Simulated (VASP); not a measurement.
CSO, 3 atoms in the cell. It takes space group R3m (No. 160, trigonal). The conventional cell has a = 6.588 Å, b = 6.588 Å, c = 6.071 Å, α = 90.00°, β = 90.00°, γ = 120.00°. C (site symmetry 3m) has 1 O at 1.18 Å as nearest neighbours. Around S (site symmetry 3m) lie 1 C at 1.78 Å. Around O (site symmetry 3m) lie 1 C at 1.18 Å. The cell comes from a database or a generator and needn't be the stable form of this composition. The cell isn't the ideal one: all S atoms moved -0.225 Å, as atom 2 towards its neighbour atom 1 (C) at 1.558 Å.

- Program: VASP 6.6.1
- Task: single point
- Functional: r2SCAN
- Potentials or basis: VASP PAW PBE potentials, release 64 (C, S, O)
- Cutoff: 520 eV
- k mesh: 6 × 6 × 6
- Occupations: gaussian, width 0.05 eV
- Spin: no spin polarisation
- Dipole correction: no
- Further INCAR settings: ALGO = Normal; EDIFF = 1e-06; NBANDS = 15

Potentials or basis: VASP PAW PBE potentials, release 64 (C, S, O).

The run is started by

```console
$ cat potpaw_PBE.64/C/POTCAR potpaw_PBE.64/S/POTCAR potpaw_PBE.64/O/POTCAR > POTCAR
$ cp INCAR.step1 INCAR
$ mpirun -np 1 vasp_std > vasp.out
$ cp INCAR.step2 INCAR
$ mpirun -np 1 vasp_std > vasp.out
```

Hardware: 1 thread of Intel(R) Xeon(R) Platinum 8559C (Emerald Rapids) (shared host).

How long does it take, and how much memory?

Run time: 46 s on 1 thread of Intel(R) Xeon(R) Platinum 8559C (Emerald Rapids), on a shared host, peak memory 0.19 GiB. Counts: scf iterations 9, k points 32.
